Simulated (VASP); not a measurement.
A run of VASP 6.6.1:

INCAR

```
SYSTEM = Ta4FeP
PREC = Accurate
ENCUT = 520
EDIFF = 1E-7
ISMEAR = -1
SIGMA = 0.05
LREAL = .False.
LASPH = .True.
NELM = 150
ALGO = Normal
ISIF = 2
LWAVE = .False.
LCHARG = .False.
ISPIN = 2
MAGMOM = 0 0 0 0 0 0 0 0 3 3 0 0
LORBIT = 11
LMAXMIX = 4
GGA = PE
NBANDS = 73
```

File KPOINTS:

```
regular mesh
0
Gamma
  5 5 5
  0 0 0
```

POSCAR

```
Ta4FeP
1.0
    6.1075090000      0.0000000000      0.0000000000
    0.0000000000      6.1075090000      0.0000000000
    0.0000000000      0.0000000000      5.0958620000
Ta Fe P
8 2 2
Direct
    0.6695800000      0.1574790000      0.0000000000
    0.1574790000      0.3304200000      0.0000000000
    0.8425210000      0.6695800000      0.0000000000
    0.3304200000      0.8425210000      0.0000000000
    0.8425210000      0.3304200000      0.5000000000
    0.1574790000      0.6695800000      0.5000000000
    0.6695800000      0.8425210000      0.5000000000
    0.3304200000      0.1574790000      0.5000000000
    0.0000000000      0.0000000000      0.2500000000
    0.0000000000      0.0000000000      0.7500000000
    0.5000000000      0.5000000000      0.2500000000
    0.5000000000      0.5000000000      0.7500000000
```

Potentials or basis: VASP PAW PBE potentials, release 64 (Ta_pv, Fe, P).

Run with:

```bash
$ cat potpaw_PBE.64/Ta_pv/POTCAR potpaw_PBE.64/Fe/POTCAR potpaw_PBE.64/P/POTCAR > POTCAR
$ mpirun -np 1 vasp_std > vasp.out
```

Hardware: 1 thread of Intel(R) Xeon(R) Platinum 8259CL CPU @ 2.50GHz (Skylake/Cascade Lake) (shared host).

Task: Estimate the wall time of this run.

Result: Wall time 14 min on 1 thread of Intel(R) Xeon(R) Platinum 8259CL CPU @ 2.50GHz (Skylake/Cascade Lake) (shared host), peak memory 0.58 GiB. Counts: scf iterations 23, k points 18.
